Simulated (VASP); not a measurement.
LuNiC2:

```
Lu Ni C
1.0
     3.44770    0.00000    0.00000
     0.00000    2.22836    2.95700
     0.00000   -2.22836    2.95700
Lu Ni C
1 1 2
Direct
  0.00000 0.99823 0.99823
  0.50000 0.38891 0.38891
  0.50000 0.54479 0.85307
  0.50000 0.85307 0.54479
```

The cell is a database's computed one.

```yaml
Program: VASP 6.6.1
Task: relaxation of cell and atoms
Functional: RPBE
Potentials_or_basis: VASP PAW PBE potentials, release 64 (Lu, Ni, C)
Cutoff: 600 eV
k_mesh: 6 × 6 × 6
Occupations: fermi-dirac, width 0.05 eV
Spin: collinear spin, ferromagnetic start
Starting_moments: "[0.0, 1.0, 0.0, 0.0] μB"
```

At the start: pressure 9.3 GPa; volume 11.36 Å³/atom.

How do energy, volume and symmetry change on relaxing?

Over 22 steps the energy falls by 16.0 meV/atom and the volume is 11.95 Å³/atom (+5.2 %); space group Amm2 (No. 38, to 0.05 Å); moment 0.00 μB per cell.

The path:
```tsv
step	energy change (eV)	largest force (eV/Å)	pressure (GPa)	volume (Å³)
1	0.0000	0.1808	9.29	45.44
2	0.0447	1.6687	-9.10	49.90
3	-0.0529	0.7031	0.59	47.26
4	-0.0358	1.3815	-0.44	48.42
5	-0.0625	0.1173	0.02	47.70
6	-0.0636	0.0404	0.12	47.74
7	-0.0636	0.0351	0.16	47.75
8	-0.0636	0.0574	0.21	47.77
9	-0.0637	0.0322	0.16	47.76
10	-0.0638	0.0737	-0.16	47.84
11	-0.0638	0.0516	-0.08	47.82
12	-0.0638	0.0367	-0.01	47.84
13	-0.0639	0.0098	-0.05	47.83
14	-0.0639	0.0093	-0.07	47.83
15	-0.0638	0.0258	-0.07	47.82
16	-0.0639	0.0077	-0.03	47.83
17	-0.0639	0.0085	-0.05	47.83
18	-0.0639	0.0050	0.03	47.81
19	-0.0639	0.0046	0.03	47.81
20	-0.0639	0.0083	0.04	47.81
21	-0.0639	0.0080	0.01	47.81
22	-0.0639	0.0012	0.03	47.82
```

Final structure:
```
Lu Ni C
1.0
     3.51130    0.00000    0.00000
     0.00000    2.26262    3.00928
     0.00000   -2.26262    3.00928
Lu Ni C
1 1 2
Direct
  0.00000 0.99959 0.99959
  0.50000 0.38770 0.38770
  0.50000 0.54622 0.85150
  0.50000 0.85150 0.54622
```

Caveat: the PAW data sets were made with another functional, which shifts forces and pressure a little.

Run time: the RPBE cell relaxation behind this (4 atoms in its input) took 23 min on one MPI rank of Intel Xeon Platinum 8488C (Sapphire Rapids). The command was `mpirun -np 1 vasp_std > vasp.out`. The host was shared, so the time is rough.
